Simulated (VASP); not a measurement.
# Rb2NiO2 (I4/mmm) in VASP: notebook

Rb2NiO2 is run at these levels: PBEsol; tasks: single point.

All numbers are computed with VASP 6.6.1; they aren't measurements. Logs are shortened: lines on timing, memory, paths and dates and some standing lists are left out, and cuts for length are marked.

## Step 1: The cell of the first run

Symmetry: I4/mmm, No. 139, tetragonal system. Conventional cell: a = 4.221 Å, b = 4.221 Å, c = 13.319 Å, α = 90.00°, β = 90.00°, γ = 90.00°. Within 4.3 Å of Rb (site symmetry 4mm) lie 5 O at 2.90 to 3.01 Å and 4 Ni at 3.63 Å and 9 Rb at 3.91 to 4.22 Å. Within 2.3 Å of Ni (site symmetry 4/mmm) lie 2 O at 1.70 Å. Within 2.3 Å of O (site symmetry 4mm) lie 1 Ni at 1.70 Å.

## Step 2: Single point, PBEsol

INCAR reads:

```
PREC = Accurate ; ENCUT = 520
EDIFF = 1E-6 ; ISMEAR = 0
SIGMA = 0.02 ; LREAL = F
LASPH = T ; NELM = 60
ALGO = Normal ; ISIF = 2
LWAVE = F ; LCHARG = F
GGA = PS ; NBANDS = 28
```

KPOINTS reads:

```
Automatic mesh
0
Gamma
  10 10 10
```

POSCAR reads:

```
Rb2NiO2
1.0
   -2.1104110382      2.1104110382      6.6594967613
    2.1104110382     -2.1104110382      6.6594967613
    2.1104110382      2.1104110382     -6.6594967613
Rb Ni O
2 1 2
Direct
    0.3451000000      0.3451000000      0.0000000000
    0.6549000000      0.6549000000      0.0000000000
    0.0000000000      0.0000000000      0.0000000000
    0.1273000000      0.1273000000      0.0000000000
    0.8727000000      0.8727000000      0.0000000000
```

Potentials or basis: VASP PAW PBE potentials, release 64 (Rb_sv, Ni, O).

The run is started by

```console
cat potpaw_PBE.64/Rb_sv/POTCAR potpaw_PBE.64/Ni/POTCAR potpaw_PBE.64/O/POTCAR > POTCAR
mpirun -np 1 vasp_std > vasp.out
```

OUTCAR:

```text
PREC = Accurate
   ENCUT = 520
   EDIFF = 1E-6
   ISMEAR = 0
   LREAL = F
   LASPH = T
   NELM = 60
   ISIF = 2
   GGA = PS

 ion  position               nearest neighbor table
   1  0.345  0.345  0.000-   4 2.90   5 3.01   5 3.01   5 3.01   5 3.01   3 3.63   3 3.63   3 3.63
                             3 3.63   2 3.91   2 3.91   2 3.91   2 3.91   2 4.13
   2  0.655  0.655  0.000-   5 2.90   4 3.01   4 3.01   4 3.01   4 3.01   3 3.63   3 3.63   3 3.63
                             3 3.63   1 3.91   1 3.91   1 3.91   1 3.91   1 4.13
   3  0.000  0.000  0.000-   4 1.70   5 1.70   2 3.63   1 3.63   2 3.63   2 3.63   2 3.63   1 3.63
                             1 3.63   1 3.63
   4  0.127  0.127  0.000-   3 1.70   1 2.90   2 3.01   2 3.01   2 3.01   2 3.01
   5  0.873  0.873  0.000-   3 1.70   2 2.90   1 3.01   1 3.01   1 3.01   1 3.01

  LATTYP: Found a body centered tetragonal cell.
 ALAT       =     4.2208220764
 C/A-ratio  =     3.1555448871

  Lattice vectors:

 A1 = (  -2.1104110382,   2.1104110382,   6.6594967613)
 A2 = (   2.1104110382,  -2.1104110382,   6.6594967613)
 A3 = (   2.1104110382,   2.1104110382,  -6.6594967613)

Analysis of symmetry for initial positions (statically):
=====================================================================
 Subroutine PRICEL returns:
 Original cell was already a primitive cell.

 Routine SETGRP: Setting up the symmetry group for a
 body centered tetragonal supercell.

 Subroutine GETGRP returns: Found 16 space group operations
 (whereof 16 operations were pure point group operations)
 out of a pool of 16 trial point group operations.

The static configuration has the point symmetry D_4h.

Analysis of symmetry for dynamics (positions and initial velocities):
=====================================================================
 Subroutine PRICEL returns:
 Original cell was already a primitive cell.

 Routine SETGRP: Setting up the symmetry group for a
 body centered tetragonal supercell.

 Subroutine GETGRP returns: Found 16 space group operations
 (whereof 16 operations were pure point group operations)
 out of a pool of 16 trial point group operations.

The dynamic configuration has the point symmetry D_4h.

 Subroutine INISYM returns: Found 16 space group operations
 (whereof 16 operations are pure point group operations),
 and found     1 'primitive' translations

----------------------------------------------------------------------------------------

                                     Primitive cell

  volume of cell :     118.6412

  direct lattice vectors                    reciprocal lattice vectors
    -2.110411038  2.110411038  6.659496761     0.000000000  0.236920671  0.075080748
     2.110411038 -2.110411038  6.659496761     0.236920671  0.000000000  0.075080748
     2.110411038  2.110411038 -6.659496761     0.236920671  0.236920671  0.000000000

  length of vectors
     7.297709683  7.297709683  7.297709683     0.248532741  0.248532741  0.335056427

  position of ions in fractional coordinates (direct lattice)
     0.345100000  0.345100000  0.000000000
     0.654900000  0.654900000  0.000000000
     0.000000000  0.000000000  0.000000000
     0.127300000  0.127300000  0.000000000
     0.872700000  0.872700000  0.000000000

  ion indices of the primitive-cell ions
   primitive index   ion index
                 1           1
                 2           2
                 3           3
                 4           4
                 5           5

----------------------------------------------------------------------------------------

 KPOINTS: Automatic mesh

Automatic generation of k-mesh.
 Grid dimensions read from file:
 generate k-points for:   10   10   10

 Generating k-lattice:

  Cartesian coordinates                     Fractional coordinates (reciprocal lattice)
     0.000000000  0.023692067  0.007508075     0.100000000  0.000000000  0.000000000
     0.023692067  0.000000000  0.007508075     0.000000000  0.100000000  0.000000000
     0.023692067  0.023692067  0.000000000     0.000000000  0.000000000  0.100000000

  Length of vectors
     0.024853274  0.024853274  0.033505643

  Shift w.r.t. Gamma in fractional coordinates (k-lattice)
     0.000000000  0.000000000  0.000000000

 Subroutine IBZKPT returns following result:
 ===========================================

 Found    102 irreducible k-points:

 Following reciprocal coordinates:
            Coordinates               Weight
  0.000000  0.000000  0.000000      1.000000
  0.100000  0.000000  0.000000      8.000000
  0.200000  0.000000  0.000000      8.000000
  0.300000  0.000000  0.000000      8.000000
  0.400000 -0.000000  0.000000      8.000000
  0.500000 -0.000000  0.000000      4.000000
[... 16 lines left out ...]
  0.300000  0.300000 -0.000000      8.000000
  0.400000  0.300000  0.000000     16.000000
 [... further k-points ...]
   k-points           NKPTS =    102   k-points in BZ     NKDIM =    102   number of bands    NBANDS=     28
   number of dos      NEDOS =    301   number of ions     NIONS =      5
   total plane-waves  NPLWV = 157464
   dimension x,y,z NGX =    54 NGY =   54 NGZ =   54
   dimension x,y,z NGXF=   108 NGYF=  108 NGZF=  108
   ions per type =               2   1   2
   NGX,Y,Z   is equivalent  to a cutoff of  12.30, 12.30, 12.30 a.u.
   NGXF,Y,Z  is equivalent  to a cutoff of  24.60, 24.60, 24.60 a.u.
 SYSTEM =  unknown system
   PREC   = accura    normal or accurate (medium, high low for compatibility)
   ISTART =      0    job   : 0-new  1-cont  2-samecut
   ICHARG =      2    charge: 1-file 2-atom 10-const
   ISPIN  =      1    spin polarized calculation?
   LNONCOLLINEAR =      F non collinear calculations
   LSORBIT =      F    spin-orbit coupling
   LASPH  =      T    aspherical Exc in radial PAW
   ENCUT  =  520.0 eV  38.22 Ry    6.18 a.u.  13.57 13.57 13.57*2*pi/ulx,y,z
   NELM   =     60;   NELMIN=  2; NELMDL= -5     # of ELM steps
   EDIFF  = 0.1E-05   stopping-criterion for ELM
   LREAL  =      F    real-space projection
   EDIFFG = 0.1E-04   stopping-criterion for IOM
   NSW    =      0    number of steps for IOM
   IBRION =     -1    ionic relax: 0-MD 1-quasi-New 2-CG
   NFREE  =      0    steps in history (QN), initial steepest desc. (CG)
   ISIF   =      2    stress and relaxation
   ISYM   =      2    0-nonsym 1-usesym 2-fastsym
   POTIM  = 0.5000    time-step for ionic-motion
   TEBEG  =    0.0;   TEEND  =   0.0 temperature during run
   PSTRESS=    0.0 pullay stress
   NELECT =      40.0000    total number of electrons
   NUPDOWN=      -1.0000    fix difference up-down
   EMIN   =  10.00;   EMAX   =-10.00  energy-range for DOS
   EFERMI =   0.00;   METHOD = LEGACY
   ISMEAR =     0;   SIGMA  =   0.02  broadening in eV -4-tet -1-fermi 0-gaus
   EFERMI_NEDOS =   21; number of points for ismear=-14 and -15
   IALGO  =     38    algorithm
   IMIX   =      4    mixing-type and parameters
     AMIX     =   0.40;   BMIX     =  1.00
     AMIX_MAG =   1.60;   BMIX_MAG =  1.00
  volume/ion in A,a.u.               =      23.73       160.13
  Fermi-wavevector in a.u.,A,eV,Ry     =   1.139418  2.153187 17.664075  1.298273
  Thomas-Fermi vector in A             =   2.276121
   LORBIT       =      0    0 simple, 1 ext, 2 COOP (PROOUT), +10 PAW based schemes
   GGA     = PS    functional components
   LHFCALC =     F    Hartree Fock is set to
   AEXX    =    0.0000 exact exchange contribution
   IVDW    =     0    specifies the selected vdW correction
   LEPSILON=     F    determine dielectric tensor
   LRPA    =     F    only Hartree local field effects (RPA)
 non-spin polarized calculation
 Gauss-broadening in eV      SIGMA  =   0.02
  energy-cutoff  :      520.00
  volume of cell :      118.64
 maximum number of plane-waves:      3212
   NGX = 27   NGY = 27   NGZ = 27

 number of electron      40.0000004 magnetization

 Free energy of the ion-electron system (eV)
  ---------------------------------------------------
  ext. energy  EPLUGINS =         0.00000000
  ---------------------------------------------------
  free energy    TOTEN  =       -23.44075529 eV

  energy without entropy =      -23.43728616  energy(sigma->0) =      -23.43902072

 E-fermi :   0.8549     XC(G=0):  -8.4654

 val. band max:        0.8546990960   @ k =   0.2000   0.0000   0.0000
 cond. band min:       0.8550067867   @ k =   0.5000   0.2000   0.0000
 fundamental gap:      0.0003076908
 Fermi energy:         0.8549251803

 k-point     1 :       0.0000    0.0000    0.0000
  band No.  band energies     occupation
      1     -25.5726      2.00000
      2     -25.4852      2.00000
      3     -16.5595      2.00000
      4     -16.0942      2.00000
      5     -10.0558      2.00000
      6      -9.6646      2.00000
[... 20 lines left out ...]
     27       7.7204      0.00000
     28       7.7204      0.00000

 k-point     2 :       0.1000    0.0000    0.0000
  band No.  band energies     occupation
      1     -25.5687      2.00000
      2     -25.4855      2.00000
      3     -16.5641      2.00000
      4     -16.0970      2.00000
      5     -10.0442      2.00000
      6      -9.6744      2.00000
[... 20 lines left out ...]
     27       7.6188      0.00000
     28       7.6696      0.00000

 k-point     3 :       0.2000    0.0000    0.0000
  band No.  band energies     occupation
      1     -25.5579      2.00000
      2     -25.4870      2.00000
      3     -16.5764      2.00000
      4     -16.1041      2.00000
      5     -10.0119      2.00000
      6      -9.7021      2.00000
[... 20 lines left out ...]
     27       7.6534      0.00000
     28       7.7659      0.00000

 k-point     4 :       0.3000    0.0000    0.0000
  band No.  band energies     occupation
      1     -25.5426      2.00000
      2     -25.4907      2.00000
      3     -16.5917      2.00000
      4     -16.1131      2.00000
      5      -9.9655      2.00000
      6      -9.7431      2.00000
[... 578 lines left out ...]
     27       7.4439      0.00000
     28       7.7363      0.00000

 k-point    23 :       0.3000    0.3000   -0.0000
  band No.  band energies     occupation
      1     -25.5186      2.00000
      2     -25.4931      2.00000
      3     -16.5867      2.00000
      4     -16.0954      2.00000
      5      -9.8990      2.00000
      6      -9.8531      2.00000
[... 20 lines left out ...]
     27       7.7531      0.00000
     28       8.2215      0.00000

 k-point    24 :       0.4000    0.3000    0.0000
  band No.  band energies     occupation
      1     -25.5074      2.00000
      2     -25.4959      2.00000
      3     -16.5824      2.00000
      4     -16.0911      2.00000
      5      -9.9349      2.00000
      6      -9.8616      2.00000
[... 20 lines left out ...]
     27       7.6232      0.00000
     28       8.0445      0.00000

 [... further k-points ...]

------------------------ aborting loop because EDIFF is reached ----------------------------------------

  FORCE on cell =-STRESS in cart. coord.  units (eV):
  Direction    XX          YY          ZZ          XY          YZ          ZX
  --------------------------------------------------------------------------------------
  -------------------------------------------------------------------------------------
  Total       -1.4436423     -1.4436423     -2.2545746      0.0000000     -0.0000000      0.0000000
  in kB      -19.4955130    -19.4955130    -30.4466627      0.0000000     -0.0000000      0.0000000
  external PRESSURE =     -23.1458963 kB  Pullay stress =       0.0000000 kB

 VOLUME and BASIS-vectors are now :
 -----------------------------------------------------------------------------
  energy-cutoff  :      520.00
  volume of cell :      118.64
      direct lattice vectors                 reciprocal lattice vectors
    -2.110411038  2.110411038  6.659496761     0.000000000  0.236920671  0.075080748
     2.110411038 -2.110411038  6.659496761     0.236920671  0.000000000  0.075080748
     2.110411038  2.110411038 -6.659496761     0.236920671  0.236920671  0.000000000

 POSITION                                       TOTAL-FORCE (eV/Angst)
 -----------------------------------------------------------------------------------
      0.00000      0.00000      4.59638        -0.000000     -0.000000      0.189931
      0.00000      0.00000      8.72261         0.000000      0.000000     -0.189931
      0.00000      0.00000      0.00000         0.000000      0.000000     -0.000000
      0.00000      0.00000      1.69551        -0.000000     -0.000000     -0.185113
      0.00000      0.00000     11.62349         0.000000      0.000000      0.185113
 -----------------------------------------------------------------------------------
    total drift:                                0.000000      0.000000     -0.000000

  FREE ENERGIE OF THE ION-ELECTRON SYSTEM (eV)
  ---------------------------------------------------
  free  energy   TOTEN  =       -23.4407552916 eV

  energy  without entropy=      -23.4372861564  energy(sigma->0) =      -23.43902072
```

It took 26 min on 1 thread of Intel Xeon 8259CL, shared host; peak memory 0.62 GiB.

Results:

```
Free energy            : -23.4408 eV
Pressure               : -2.3 GPa
Largest force          : 0.190 eV/Å
Band gap on the k mesh : zero (bands 20 and 21 overlap by 0.14 eV)
```

Forces on the atoms (eV/Å):
```
Rb   0.000  0.000  0.190
Rb   0.000  0.000 -0.190
Ni   0.000  0.000  0.000
O    0.000  0.000 -0.185
O    0.000  0.000  0.185
```

Levels at points of the mesh, in eV from the Fermi level:
```
           k point  band 17  band 18  band 19  band 20  band 21  band 22  band 23  band 24
(0.00, 0.00, 0.00)    -1.50    -1.13    -0.97     0.11     0.11     2.23     4.24     5.46
(0.50, 0.00, 0.00)    -1.28    -1.02    -0.79    -0.17    -0.03     3.13     4.86     4.99
(0.50, 0.50, 0.00)    -1.10    -0.89    -0.47     0.05     0.07     3.16     3.98     5.00
(0.50, 0.50, 0.50)    -1.67    -1.14    -0.97     0.11     0.11     3.29     3.86     4.05
```

Caveat: the PAW data sets were made with another functional, which shifts forces and pressure a little; the run has no spin polarisation. With open d or f shells a metallic result of PBEsol can be an artefact of self-interaction; +U or a hybrid may open a gap.

## Step 3: Single point, PBEsol

This run uses another cell than the first one, of 25.10 Å³/atom.

INCAR reads:

```
ALGO     = Normal         # electronic algorithm
EDIFF    = 1E-7           # SCF threshold, eV
ENCUT    = 520            # plane-wave cutoff, eV
GGA      = PS             # functional
ISIF     = 2              # what is computed and relaxed
ISMEAR   = 0              # smearing method
LASPH    = T              # aspherical terms in the spheres
LCHARG   = F              # write CHGCAR
LREAL    = F              # projectors in reciprocal space
LWAVE    = F              # write WAVECAR
NBANDS   = 28             # bands
NELM     = 100            # most SCF steps
PREC     = Accurate       # precision mode
SIGMA    = 0.02           # smearing width, eV
```

KPOINTS reads:

```
k-points
0
Gamma
  10 10 10
```

Changes to POSCAR since step 2:

```diff
@@ -2,5 +2,5 @@
 1.0
-   -2.1104110382      2.1104110382      6.6594967613
-    2.1104110382     -2.1104110382      6.6594967613
-    2.1104110382      2.1104110382     -6.6594967613
+   -2.1502394805      2.1502394805      6.7851771989
+    2.1502394805     -2.1502394805      6.7851771989
+    2.1502394805      2.1502394805     -6.7851771989
 Rb Ni O
```

Potentials or basis: VASP PAW PBE potentials, release 64 (Rb_sv, Ni, O).

The run is started by

```console
cat potpaw_PBE.64/Rb_sv/POTCAR potpaw_PBE.64/Ni/POTCAR potpaw_PBE.64/O/POTCAR > POTCAR
mpirun -np 1 vasp_std > vasp.out
```

It took 34 min on 1 thread of Intel Xeon 8259CL, shared host; peak memory 0.67 GiB.

The run converged. Its results:

```yaml
Free_energy: -23.3033 eV
Pressure: -4.1 GPa
Largest_force: 0.893 eV/Å
Band_gap_on_the_k_mesh: zero (bands 20 and 21 overlap by 0.12 eV)
```

Forces on the atoms (eV/Å):
```
Rb   0.000  0.000  0.174
Rb   0.000  0.000 -0.174
Ni   0.000  0.000  0.000
O    0.000  0.000 -0.893
O    0.000  0.000  0.893
```

Stress tensor (GPa, compression positive):
```
-2.65  0.00  0.00
 0.00 -2.65  0.00
 0.00  0.00 -7.11
```

Levels at points of the mesh, in eV from the Fermi level:
| k point | band 18 | band 19 | band 20 | band 21 | band 22 | band 23 |
| --- | --- | --- | --- | --- | --- | --- |
| (0.00, 0.00, 0.00) | -1.02 | -0.88 | 0.10 | 0.10 | 2.09 | 4.31 |
| (0.50, 0.00, 0.00) | -0.92 | -0.73 | -0.16 | -0.02 | 3.09 | 4.64 |
| (0.50, 0.50, 0.00) | -0.81 | -0.46 | 0.03 | 0.06 | 3.24 | 3.97 |
| (0.50, 0.50, 0.50) | -1.02 | -0.88 | 0.10 | 0.10 | 3.13 | 3.64 |

Caveat: the cell stands under tension; the PAW data sets were made with another functional, which shifts forces and pressure a little; the run has no spin polarisation.

## Step 4: Single point, PBEsol

This run uses another cell than the first one, of 26.92 Å³/atom.

INCAR reads:

```
SYSTEM = Rb2NiO2
ALGO = Normal
EDIFF = 1E-7
ENCUT = 520
GGA = PS
ISIF = 2
ISMEAR = 0
LASPH = .True.
LCHARG = .False.
LREAL = .False.
LWAVE = .False.
NBANDS = 28
NELM = 100
PREC = Accurate
SIGMA = 0.02
```

KPOINTS reads:

```
k-points
0
Gamma
  10 10 10
  0 0 0
```

Changes to POSCAR since step 3:

```diff
@@ -2,5 +2,5 @@
 1.0
-   -2.1502394805      2.1502394805      6.7851771989
-    2.1502394805     -2.1502394805      6.7851771989
-    2.1502394805      2.1502394805     -6.7851771989
+   -2.2011515204      2.2011515204      6.9458324260
+    2.2011515204     -2.2011515204      6.9458324260
+    2.2011515204      2.2011515204     -6.9458324260
 Rb Ni O
```

The run is started by

```console
cat potpaw_PBE.64/Rb_sv/POTCAR potpaw_PBE.64/Ni/POTCAR potpaw_PBE.64/O/POTCAR > POTCAR
mpirun -np 1 vasp_std > vasp.out
```

Run time: 34 min. Hardware: 1 thread of Intel Xeon 8259CL, shared host; peak memory 0.75 GiB.

It converged, with:

```
Free energy            : -23.0218 eV
Pressure               : -5.7 GPa
Largest force          : 1.617 eV/Å
Band gap on the k mesh : zero (bands 20 and 21 overlap by 0.10 eV)
```

Forces on the atoms (eV/Å):
```
Rb   0.000  0.000  0.158
Rb   0.000  0.000 -0.158
Ni   0.000  0.000  0.000
O    0.000  0.000 -1.617
O    0.000  0.000  1.617
```

Stress tensor (GPa, compression positive):
```
 -3.22   0.00   0.00
  0.00  -3.22   0.00
  0.00   0.00 -10.79
```

Levels at points of the mesh, in eV from the Fermi level:
```csv
k point,band 18,band 19,band 20,band 21,band 22,band 23
"(0.00, 0.00, 0.00)",-0.89,-0.77,0.08,0.08,1.92,4.38
"(0.50, 0.00, 0.00)",-0.81,-0.65,-0.14,-0.01,3.05,4.36
"(0.50, 0.50, 0.00)",-0.71,-0.44,0.01,0.05,3.31,3.95
"(0.50, 0.50, 0.50)",-0.89,-0.77,0.09,0.09,2.94,3.39
```

Caveat: the stress differs along the axes, from -11 to -3 GPa; the PAW data sets were made with another functional, which shifts forces and pressure a little; the run has no spin polarisation.

## Step 5: The runs side by side

```csv
cell,gap on the mesh (eV),pressure (GPa),largest force (eV/Å)
"a = 7.298 Å, angles 146.4, 146.4, 48.3°, 5 atoms",none,-2.3,0.19
"a = 7.435 Å, angles 146.4, 146.4, 48.3°, 5 atoms",none,-4.1,0.89
"a = 7.611 Å, angles 146.4, 146.4, 48.3°, 5 atoms",none,-5.7,1.62
```

Alike in all rows: task single point; level PBEsol; potentials or basis VASP PAW PBE potentials, release 64 (Rb_sv, Ni, O); no spin polarisation; k mesh 10 × 10 × 10; cutoff (eV) 520; smearing gaussian 0.02 eV.

Caveats: the PAW data sets were made with another functional, which shifts forces and pressure a little; the run has no spin polarisation; the cell stands under tension (at least some runs); the stress differs along the axes, from -11 to -3 GPa (at least some runs).

Total energies depend on the potentials used, so only differences within one code and one set of settings carry meaning.
